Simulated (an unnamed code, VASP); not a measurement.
# Al36N37 (start site: N_i (6-fold void)): VASP beside the unnamed code

Wanted: the spread between two codes on one cell, functional and k mesh. Of the first pair: The cell is taken from a series of runs on this material, whose earlier steps may have relaxed, scaled, displaced or heated it; both programs get it as it stands.

Calculated with the unnamed code; plane waves, with VASP 6.6.1 beside it; PBEsol and r2SCAN.

**1. The starting structure**

The cell holds 73 atoms: 36 Al and 37 N. Cell: a = 9.320 Å, b = 9.320 Å, c = 9.956 Å, α = 90.0°, β = 90.0°, γ = 120.0°. It derives from AlN (AlN (P6_3mc)). Nearest the centre at fractional (0.768, 0.717, 0.095): N73 at 0.58 Å, Al33 at 1.58 Å, Al32 at 1.77 Å, Al36 at 1.79 Å, N71 at 2.02 Å, N66 at 2.13 Å, N70 at 2.14 Å, Al20 at 2.50 Å. The cell carries charge −3.

Structure file:

```xyz
73
Lattice="9.3196 0.0000 0.0000 -4.6598 8.0710 0.0000 0.0000 0.0000 9.9565" Properties=species:S:1:pos:R:3 pbc="T T T"
Al    1.5232    0.8641    2.4475
Al    0.0305    1.8139    4.9911
Al    1.5703    0.8871    7.4468
Al    0.0081    1.8419    9.9520
Al    0.0179    3.6046    2.4977
Al   -1.5291    4.5108    4.9901
Al   -0.0735    3.5526    7.5597
Al   -1.5153    4.4778    9.9515
Al   -1.6022    6.2772    2.4468
Al   -3.1380    7.1616    4.9166
Al   -1.5596    6.3071    7.4473
Al   -3.1244    7.1718    9.9084
Al    4.6652    0.9080    2.4571
Al    3.0999    1.7735    4.9589
Al    4.6503    0.8973    7.4710
Al    3.1007    1.7851    9.9301
Al    3.1259    3.5711    2.5165
Al    1.5477    4.4882    4.9970
Al    3.1246    3.5754    7.4143
Al    1.7879    4.6290    0.0519
Al    1.5400    6.3153    2.5202
Al   -0.0271    7.1908    4.9608
Al    1.5465    6.3096    7.4147
Al   -0.0177    7.1850    9.9301
Al    7.7672    1.0079    2.5667
Al    6.2056    1.7975    5.0165
Al    7.7854    1.0256    7.5214
Al    6.2353    1.8138    0.0115
Al    6.3033    3.5422    2.5643
Al    4.6834    4.4753    4.9349
Al    6.3260    3.5499    7.5213
Al    4.6103    4.4699    0.0671
Al    4.4836    6.1822    2.3270
Al    3.1051    7.2108    4.9330
Al    4.6554    6.2805    7.3743
Al    3.0654    7.1510    0.0630
N     1.5489    0.8873    4.3343
N     0.0087    1.8249    1.9069
N     1.5503    0.8984    9.3498
N     0.0821    1.7865    6.8429
N     0.0006    3.5976    4.3924
N    -1.5259    4.4825    1.9057
N     0.1137    3.6652    9.4586
N    -1.5271    4.5668    6.8412
N    -1.5698    6.2920    4.3339
N    -3.1803    7.1352    1.8483
N    -1.5629    6.2892    9.3502
N    -3.0908    7.1880    6.8043
N     4.6611    0.9079    4.3480
N     3.0857    1.7698    1.8812
N     4.6622    0.9086    9.3723
N     3.1142    1.7635    6.8342
N     3.0915    3.5668    4.4195
N     1.5450    4.4858    2.0135
N     3.1356    3.4699    9.2500
N     1.5416    4.4810    6.8770
N     1.5187    6.2899    4.4232
N    -0.0363    7.1756    1.8806
N     1.4577    6.3770    9.2503
N    -0.0254    7.2012    6.8365
N     7.7768    0.9745    4.4478
N     6.2244    1.8043    1.9072
N     7.7799    0.8847    9.4290
N     6.1593    1.7683    6.8657
N     6.2734    3.5730    4.4441
N     4.7777    4.2967    2.1181
N     6.2006    3.6186    9.4276
N     4.7057    4.4596    6.8338
N     4.6303    6.2687    4.3462
N     3.0005    7.3765    2.1304
N     4.7449    6.3344    9.1970
N     3.1074    7.2329    6.8343
N     3.3334    5.5239    0.7748
```

**2. The unnamed code: single point, PBEsol**

The unnamed code runs on its PAW soft_1 files.

A single point takes one fixed geometry, so differences don't come from the geometry; what else differs is listed under the comparison.

input.yaml reads:

```yaml
crystal:
  checkpoint: "../qm3_M2.relax.run"
  host: checkpoint
total_charge: -3
basis:
  ecutwfc: 420
  xc_grid: 2
hamiltonian:
  xc: pbesol
  pseudopotentials: { kind: paw, paw: { folder: soft_1 }, xc_functional: pbe }
kpoints:
  mp_grid: { grid: [1, 1, 1], shift: [0.25, 0.25, 0.25] }
magnetization:
  spin_polarized: true
  initial_magnetization: 2
  spin_locking: { lock_magnetization: hard }
scf:
  occupations: { method: fermi_dirac, width: 0.01 }
  max_iter: 80
output:
  forces: true
  eigenvalues: true
  charged_corrections:
    epsilon: [4.49, 4.49, 4.72]
    static_epsilon: [8.15, 8.15, 9.65]
    defect_position: [0.768304, 0.717485, 0.095]
  eigenstates: { localisation: true }
  populations: true
  efg: {}
checkpoint:
  write: "../qm3_M2.pbesol.run"
  compress: false
  write_wavefunctions: false
  write_every: 100000
```

Launch:

```sh
dft run input.yaml --threads 4 --pin off --max-ram 15073MiB --backend cpu --events-out ev --progress --plain --runs-dir out
```

Numbers of over 12 decimals in the logs are rounded to 6 here.

Log:

```text
crystal.checkpoint: the structure is that of <dir>, a `relax` run, at its step 14: its result, under r2scan at a charge of -3 e; 73 atoms read, 2 with a starting moment; this deck's functional is pbesol; this run starts in the magnetic order that was found there; no density is read with it (checkpoint.read); crystal.structure_sha256 for this input is
Engine: dft, aarch64-unknown-linux-gnu
Pseudopotentials: kind: paw
Pseudopotential: Al, paw, valence charge 3, recommended cutoff 420 eV (normal), soft_1/Al.paw
Pseudopotential: N, paw, valence charge 5, recommended cutoff 420 eV (normal), soft_1/N.paw
Functional definition: PBEsol
  exchange = pbesol_x
  correlation = pbesol_c
Crystal: 73 atoms, lattice volume = 748.907 Å³
Basis set: ecut = 420 eV, 14685 PW (Γ), exchange–correlation on 128×128×144 points (8 copies of the dense FFT grid, shifted against one another)
Bands: 222, of which v1, the nominal top of the filled ones, is band 148 counted from 1 (147 counted from 0)
Symmetry: 1 space group operations
Space group: P1 (ITA 1), of the structure as read, at distance tolerance 9.1e-5 Å
Magnetic group: BNS 1.1 (UNI 1), of the structure as read, at distance tolerance 9.1e-5 Å
k-points: 1
Non-local potential: Al, projectors of the file, l = 0: 2, l = 1: 2, l = 2: 1
Non-local potential: N, projectors of the file, l = 0: 2, l = 1: 2, l = 2: 1
PAW form: soft (Blöchl's): semilocal exchange-correlation on the pseudo side does not see the compensation charge
PAW frozen core: Al, regenerated for the run's functional, and the local potential with it (the file was generated under x = pbe(κ = 0.804, μ = 0.219515), c = pbe(β = 0.066725))
PAW frozen core: N, regenerated for the run's functional, and the local potential with it (the file was generated under x = pbe(κ = 0.804, μ = 0.219515), c = pbe(β = 0.066725))
PAW one-centre angular grid: Al, 110 points (default); XC on 64 Gauss nodes
PAW one-centre angular grid: N, 110 points (default); XC on 64 Gauss nodes
Initial density: superposition of atomic densities (chi_scale 0.1, normalization cell, long waves kept (reshape's long-wave potential 0.11 eV rms))
Starting moments: Σ|m| = 2 μB on 2 of 73 sites
Initial wavefunctions: pseudopotential atomic-orbital guess
Functional: x = pbesol(κ = 0.804, μ = 0.123457), c = pbesol(β = 0.046)
SCF iter   1: F=—  HF=-32997.802622 eV  |F-HF|=—  |Δ(HF+E_count)|=         —  Δρ=6.18e-2 (↑6.05e-2 ↓6.18e-2)  dr2=1.34e2  dr2_m=5.70e-1  M=2.000 μB ∫|m|=2.125 μB  β_m=0.30  ethr=3.10e-3  ⟨swp⟩=6.0  Hψ=1726  notcnv=0  defer=92
preconditioner: auto → Resta (q_TF=auto, 2.337 Å⁻¹)  ε∞=3.7  [insulator: Δε(μ)=0.911 eV  Ē_g=14.151 eV  σ=0.010 eV  W_gap=1.00  n_scr=162 (ndim 8)  ℏωp=23.3 eV  f_vac=0.000  D(μ)=0.00/eV (n_scr^D=0)  ε∞_Penn≈3.7]
spin=Collinear: Resta preconditioning applied to the charge; magnetization (m = ρ↑ − ρ↓) channel mixes plain (no charge-response kernel on spin).
SCF iter   2: F=—  HF=-32966.860528 eV  |F-HF|=—  |Δ(HF+E_count)|=    3.09e1  Δρ=3.19e-2 (↑3.05e-2 ↓3.19e-2)  dr2=3.35e1  dr2_m=3.13e-1  M=2.000 μB ∫|m|=2.110 μB  β_m=0.44  ethr=3.10e-3  ⟨swp⟩=2.0  Hψ=817  notcnv=0  defer=138
SCF iter   3: F=—  HF=-32957.118370 eV  |F-HF|=—  |Δ(HF+E_count)|=    9.74e0  Δρ=1.31e-2 (↑1.30e-2 ↓1.31e-2)  dr2=2.75e0  dr2_m=6.07e-2  M=2.000 μB ∫|m|=2.107 μB  β_m=0.68  ethr=3.10e-3  ⟨swp⟩=2.5  Hψ=956  notcnv=0  defer=138
SCF iter   4: F=—  HF=-32956.487531 eV  |F-HF|=—  |Δ(HF+E_count)|=   6.31e-1  Δρ=1.77e-3 (↑1.56e-3 ↓1.77e-3)  dr2=7.48e-2  dr2_m=4.87e-4  M=2.000 μB ∫|m|=2.102 μB  β_m=0.64  ethr=9.28e-4  ⟨swp⟩=2.5  Hψ=422  notcnv=0  defer=138
SCF iter   5: F=—  HF=-32956.482044 eV  |F-HF|=—  |Δ(HF+E_count)|=   5.49e-3  Δρ=5.79e-4 (↑5.79e-4 ↓5.47e-4)  dr2=6.93e-3  dr2_m=1.14e-4  M=2.000 μB ∫|m|=2.101 μB  β_m=0.76  ethr=2.53e-5  ⟨swp⟩=2.5  Hψ=614  notcnv=0  defer=138
SCF iter   6: F=—  HF=-32956.484391 eV  |F-HF|=—  |Δ(HF+E_count)|=   2.35e-3  Δρ=2.03e-4 (↑1.99e-4 ↓2.03e-4)  dr2=8.92e-4  dr2_m=8.35e-6  M=2.000 μB ∫|m|=2.099 μB  β_m=0.85  ethr=2.34e-6  ⟨swp⟩=2.0  Hψ=746  notcnv=0  defer=138
SCF iter   7: F=—  HF=-32956.484742 eV  |F-HF|=—  |Δ(HF+E_count)|=   3.50e-4  Δρ=1.06e-4 (↑9.63e-5 ↓1.06e-4)  dr2=3.13e-4  dr2_m=1.84e-6  M=2.000 μB ∫|m|=2.099 μB  β_m=0.72  ethr=3.01e-7  ⟨swp⟩=2.0  Hψ=601  notcnv=0  defer=138
SCF iter   8: F=—  HF=-32956.484685 eV  |F-HF|=—  |Δ(HF+E_count)|=   5.68e-5  Δρ=2.44e-5 (↑2.44e-5 ↓2.18e-5)  dr2=1.52e-5  dr2_m=1.42e-7  M=2.000 μB ∫|m|=2.099 μB  β_m=0.79  ethr=1.06e-7  ⟨swp⟩=2.0  Hψ=567  notcnv=0  defer=138
SCF iter   9: F=—  HF=-32956.485159 eV  |F-HF|=—  |Δ(HF+E_count)|=   4.74e-4  Δρ=1.05e-5 (↑8.57e-6 ↓1.05e-5)  dr2=2.87e-6  dr2_m=2.36e-8  M=2.000 μB ∫|m|=2.099 μB  β_m=0.68  ethr=5.15e-9  ⟨swp⟩=2.0  Hψ=600  notcnv=0  defer=138
[...]
electrostatic potential = -1231.355409 V   contact ρ = 10085.055755 e/Å³   contact ρ_s (e/Å³): all electrons +0.019620, valence +0.020081
  atom  67  N  V_zz =    +0.432921   η = 0.6901   by run symmetry: allowed
            electrostatic potential = -516.474907 V   contact ρ = 1404.934435 e/Å³   contact ρ_s (e/Å³): all electrons +0.035813, valence +0.036020
  atom  68  N  V_zz =    -2.794335   η = 0.2530   by run symmetry: allowed
            electrostatic potential = -517.431279 V   contact ρ = 1405.549867 e/Å³   contact ρ_s (e/Å³): all electrons +0.143960, valence +0.182706
  atom  69  Al V_zz =    +0.945527   η = 0.5824   by run symmetry: allowed
            electrostatic potential = -1231.800524 V   contact ρ = 10085.200374 e/Å³   contact ρ_s (e/Å³): all electrons +0.064788, valence +0.067115
  atom  70  Al V_zz =    -5.366322   η = 0.2997   by run symmetry: allowed
            electrostatic potential = -1231.864551 V   contact ρ = 10084.579916 e/Å³   contact ρ_s (e/Å³): all electrons +0.266762, valence +0.273348
  atom  71  N  V_zz =    -0.990440   η = 0.8613   by run symmetry: allowed
            electrostatic potential = -516.933601 V   contact ρ = 1405.918779 e/Å³   contact ρ_s (e/Å³): all electrons +0.869564, valence +1.077524
  atom  72  N  V_zz =    +0.917616   η = 0.8274   by run symmetry: allowed
            electrostatic potential = -516.529409 V   contact ρ = 1404.861914 e/Å³   contact ρ_s (e/Å³): all electrons +0.019799, valence +0.020216
  atom  73  N  V_zz =    +8.752402   η = 0.4035   by run symmetry: allowed
            electrostatic potential = -518.628504 V   contact ρ = 1408.229696 e/Å³   contact ρ_s (e/Å³): all electrons +0.223740, valence +0.868624
--- Charged-cell corrections in eV (Makov–Payne, q = -3.000 e, ε = [4.490, 4.490, 4.720] of the electrons, [8.150, 8.150, 9.650] with the ions) ---
  F (periodic)     = -32956.485158  (uncorrected; the corrections below are reported, never added to it)
  E_corr1          = +4.451244  (monopole, q²α_M/2ε̄L, of the cell on which ε is isotropic)
  F Makov-Payne    = n/a  (the rows are of the electrons' constant alone; dft place-levels tells what screens the charge)
  no potential alignment in this run, which stands beside a crystal: run the host's input off dft write-host-input, and read the two finished runs by dft place-levels (neither reads a slab, a wire or a sheet, whose cell leaves a vacuum)
--- Band table (eV) ---
  k-point 0 ↑: bands = [... 144 lower, 7.1537, 8.4326, 8.5951, 8.9458, 11.5322, 12.2927, 12.3239, 12.4939, ... 70 higher]
  k-point 0 ↓: bands = [... 144 lower, 7.1787, 8.6528, 8.8155, 10.0114, 12.2436, 12.3406, 12.3501, 12.5500, ... 70 higher]
--- Löwdin populations: 73 sites ---
  site symbol       q [e]    m [muB]
     0     Al      1.9706     0.0032
     1     Al      1.9640     0.0117
     2      N      6.0161     0.0087
     3      N      6.0181     0.0047
     4     Al      1.9686     0.0151
     5     Al      1.9773     0.0042
     6      N      6.0135     0.0052
     7      N      6.0255     0.0492
     8     Al      1.9646     0.0090
     9     Al      1.9645     0.0125
    10      N      6.0192     0.0043
    11      N      6.0176     0.0020
    12     Al      2.0803     0.1550
    13     Al      1.9758     0.0049
    14      N      5.9835     0.0319
    15      N      6.0198     0.0415
    16     Al      1.9694     0.0040
    17     Al      1.9744     0.0037
    18      N      6.0171     0.0108
    19      N      5.9968     0.0012
    20     Al      1.9677     0.0145
    21     Al      1.9832     0.0054
    22      N      6.0132     0.0031
    23      N      6.0154     0.0177
[...]
65     Al      1.9733     0.0035
    66      N      6.0008     0.0015
    67      N      6.0122     0.0368
    68     Al      1.9849     0.0074
    69     Al      1.9764     0.0094
    70      N      5.9342     0.2133
    71      N      6.0008     0.0043
    72      N      5.8866     0.6147
  spilling = 0.008524 (of n_electrons = 296.000000)
```

It took 37 s on 4 threads of Arm Neoverse V1, shared host; peak memory 1.9 GiB.

In the SCF lines HF is the Harris–Foulkes energy and dr2 the Hartree energy of the density residual, in eV; the loop may stop once dr2 is under the threshold and the program's other checks hold. Hψ counts applications of the Hamiltonian.

**3. VASP: single point, PBEsol**

The same cell, functional, mesh and smearing now go to VASP, with its own data sets.

Lines of VASP's logs that name or quote its potential files are left out.

INCAR reads:

```
SYSTEM = Al36N37
PREC = Accurate
ENCUT = 520
EDIFF = 1E-06
NELM = 200
ISMEAR = -1
SIGMA = 0.01
LREAL = Auto
ALGO = Normal
GGA = PS
NELECT = 296
NBANDS = 200
ISPIN = 2
MAGMOM = 0 0 0 0 0 0 0.02 0 0 0 0 0 0 0 0 0 0 0 0 0 0 0 0 0 0 0 0.02 -0 0 0 0.01 0.01 0 0 0 0.01 0.01 0 0 0.03 0 0 0.03 0.03 0.01 0 0 0.01 0.01 -0 0 0 -0 0.08 0 0 -0 0 0 0 0 0 0.02 0.03 0 0.02 0.02 0 0 0.03 0.16 0 0.43
LORBIT = 11
LWAVE = .FALSE.
LCHARG = .FALSE.
ISIF = 2
ISYM = 0
NUPDOWN = 2
LASPH = .TRUE.
GGA_COMPAT = .FALSE.
NCORE = 2
```

POSCAR reads:

```
Al36N37
1.0
    9.3195655359      0.0000000860      0.0000000000
   -4.6597828424      8.0709804634      0.0000000000
    0.0000000000      0.0000000000      9.9564777190
Al N
36 37
Direct
    0.2169697806      0.1070636305      0.2458169473
    0.1156421353      0.2247446964      0.5012873414
    0.2234457061      0.1099074587      0.7479349058
    0.1149768449      0.2282169730      0.9995532282
    0.2252260136      0.4466184258      0.2508645367
    0.1153680467      0.5588891158      0.5011887279
    0.2121947546      0.4401680311      0.7592789066
    0.1148107111      0.5547985988      0.9995017872
    0.2169545882      0.7777499738      0.2457503688
    0.1069551394      0.8873236749      0.4938116326
    0.2233787330      0.7814500248      0.7479826937
    0.1090435907      0.8885883541      0.9951698095
    0.5568373387      0.1125067214      0.2467790806
    0.4424871124      0.2197344227      0.4980537427
    0.5545749559      0.1111793960      0.7503636148
    0.4432972898      0.2211755814      0.9973461507
    0.5566495318      0.4424655540      0.2527487836
    0.4441202991      0.5560939805      0.5018842044
    0.5567726678      0.4429908382      0.7446746188
    0.4786115447      0.5735417687      0.0052088169
    0.5564870019      0.7824758855      0.2531176805
    0.4425701692      0.8909457777      0.4982442956
    0.5568294445      0.7817662465      0.7447156543
    0.4432172806      0.8902273583      0.9973510785
    0.8958687708      0.1248795435      0.2577877020
    0.7772266955      0.2227100810      0.5038433744
    0.8989166176      0.1270745192      0.7554239839
    0.7814195021      0.2247339093      0.0011503811
    0.8957904456      0.4388788920      0.2575533362
    0.7797851424      0.5544985891      0.4956513616
    0.8987018680      0.4398298168      0.7554210337
    0.7716007922      0.5538248911      0.0067406442
    0.8640822520      0.7659815795      0.2337153251
    0.7798869184      0.8934208013      0.4954602833
    0.8886026137      0.7781539850      0.7406537873
    0.7719297681      0.8860077708      0.0063293606
    0.2211683832      0.1099396655      0.4353199112
    0.1139838862      0.2261039500      0.1915222303
    0.2220044252      0.1113132442      0.9390634996
    0.1194846229      0.2213531455      0.6872781367
    0.2229300590      0.4457406486      0.4411624182
    0.1139609941      0.5553787569      0.1914066832
    0.2392619169      0.4541243502      0.9499914228
    0.1190534608      0.5658237987      0.6871122453
    0.2213449880      0.7795795929      0.4352837448
    0.1007760682      0.8840623347      0.1856350172
    0.2219228002      0.7792420338      0.9391060256
    0.1136473117      0.8905927900      0.6834073628
    0.5563906513      0.1124896232      0.4366974547
    0.4407369573      0.2192818930      0.1889437063
    0.5565525975      0.1125823383      0.9413303558
    0.4434053515      0.2184972449      0.6864090354
    0.5526879952      0.4419233167      0.4438804613
    0.4436752352      0.5557888086      0.2022265651
    0.5514124804      0.4299247659      0.9290390799
    0.4430162480      0.5551928200      0.6907050226
    0.5526196750      0.7793255186      0.4442491253
    0.4406358558      0.8890598445      0.1888773706
    0.5514681228      0.7901167206      0.9290728478
    0.4433958805      0.8922358446      0.6866389939
    0.8948310958      0.1207449732      0.4467258914
    0.7796614565      0.2235506754      0.1915577656
    0.8895949901      0.1096125249      0.9470204094
    0.7704417107      0.2190903943      0.6895726660
    0.8944837063      0.4426921860      0.4463549471
    0.7788376965      0.5323652119      0.2127385040
    0.8895068511      0.4483515767      0.9468858949
    0.7812056430      0.5525488047      0.6863675315
    0.8851834484      0.7766906573      0.4365158964
    0.7789374662      0.9139559222      0.2139708953
    0.9015507957      0.7848313058      0.9237196415
    0.7815096334      0.8961647741      0.6864163211
    0.6998831084      0.6844110303      0.0778155656
```

KPOINTS reads:

```
Points of the shifted mesh
1
Reciprocal
 0.2500000000  0.2500000000  0.2500000000 1
```

Potentials, in the order of the species: Al and N (PBE family, release 64).

Launch:

```sh
mpirun -np 8 vasp_std
```

Log:

```text
[banner, memory and clock lines left out]
running    8 mpi-ranks, on    1 nodes
[...]
|                                                                             |
|               ----> ADVICE to this user running VASP <----                  |
|                                                                             |
|     You enforced a specific xc type in the INCAR file but a different       |
|     [... a line on the potential file left out ...]
|     I HOPE YOU KNOW WHAT YOU ARE DOING!                                     |
|                                                                             |

 LDA part: xc-table for (Slater+PW92), standard interpolation
 POSCAR, INCAR and KPOINTS ok, starting setup
[...]
entering main loop
       N       E                     dE             d eps       ncg     rms          rms(c)
DAV:   1     0.128143083825E+04    0.12814E+04   -0.13869E+05   800   0.135E+03
DAV:   2    -0.484661759585E+03   -0.17661E+04   -0.16941E+04   992   0.275E+02
DAV:   3    -0.621087837423E+03   -0.13643E+03   -0.13505E+03   960   0.795E+01
DAV:   4    -0.623322652536E+03   -0.22348E+01   -0.22246E+01   960   0.108E+01
DAV:   5    -0.623364993568E+03   -0.42341E-01   -0.42287E-01   968   0.144E+00BRMIX: very serious problems
 the old and the new charge density differ
 old charge density:   293.00000 new  296.00000
    0.511E+01
DAV:   6    -0.539998673036E+03    0.83366E+02   -0.33036E+02   928   0.338E+01    0.187E+01
DAV:   7    -0.539368256026E+03    0.63042E+00   -0.11926E+01   928   0.729E+00    0.123E+01
DAV:   8    -0.538675983741E+03    0.69227E+00   -0.13666E+00   944   0.314E+00    0.303E+00
DAV:   9    -0.538617298759E+03    0.58685E-01   -0.24066E-01   944   0.141E+00    0.124E+00
[...]
DAV:  15    -0.538627057300E+03   -0.25994E-05   -0.24911E-05   944   0.120E-02    0.197E-02
DAV:  16    -0.538627058648E+03   -0.13481E-05   -0.40781E-06   824   0.519E-03    0.730E-03
DAV:  17    -0.538627058558E+03    0.90349E-07   -0.15940E-06   536   0.361E-03
   1 F= -.53862706E+03 E0= -.53862706E+03  d E =-.657285E-11  mag=     2.0000
```

OUTCAR, selected parts (step 3):

```text
  FREE ENERGIE OF THE ION-ELECTRON SYSTEM (eV)
  ---------------------------------------------------
  free  energy   TOTEN  =      -538.6270585579 eV

  energy  without entropy=     -538.6270585579  energy(sigma->0) =     -538.62705856

 magnetization (x)
# of ion       s       p       d       tot
------------------------------------------
    1        0.001   0.001   0.000   0.001
    2        0.002   0.002   0.000   0.003
    3        0.001   0.003   0.000   0.004
    4       -0.000  -0.000   0.000  -0.000
    5        0.003   0.007   0.000   0.010
    6        0.001   0.002   0.000   0.003
    7        0.005   0.020   0.000   0.025
    8       -0.000  -0.000   0.000  -0.000
    9        0.001   0.001   0.000   0.002
   10        0.000   0.001   0.000   0.001
   11        0.000   0.002   0.000   0.003
   12        0.000   0.002   0.000   0.003
   13        0.001   0.001   0.000   0.001
[...]
--------------------------------------------------
tot          0.139   0.905   0.000   1.044
```

The run ends at a pressure of 11.46 GPa, with forces up to 0.30 eV/Å.

[end of part 1 of 2]

[Lines on the potential files, build, host, timing and source positions are cut from VASP's logs without a mark.]

[Logs are printed without paths, hosts, clocks, repeated set-up lines and the standing remarks that a program may print on its own settings, such as how far it seeks lower states.]

[Hosts, paths, dates, database ids (printed as entryN), source tags and the programs' standing remarks are cut or masked in the printed files.]

[VASP runs that did not converge can be left out without a line of their own.]
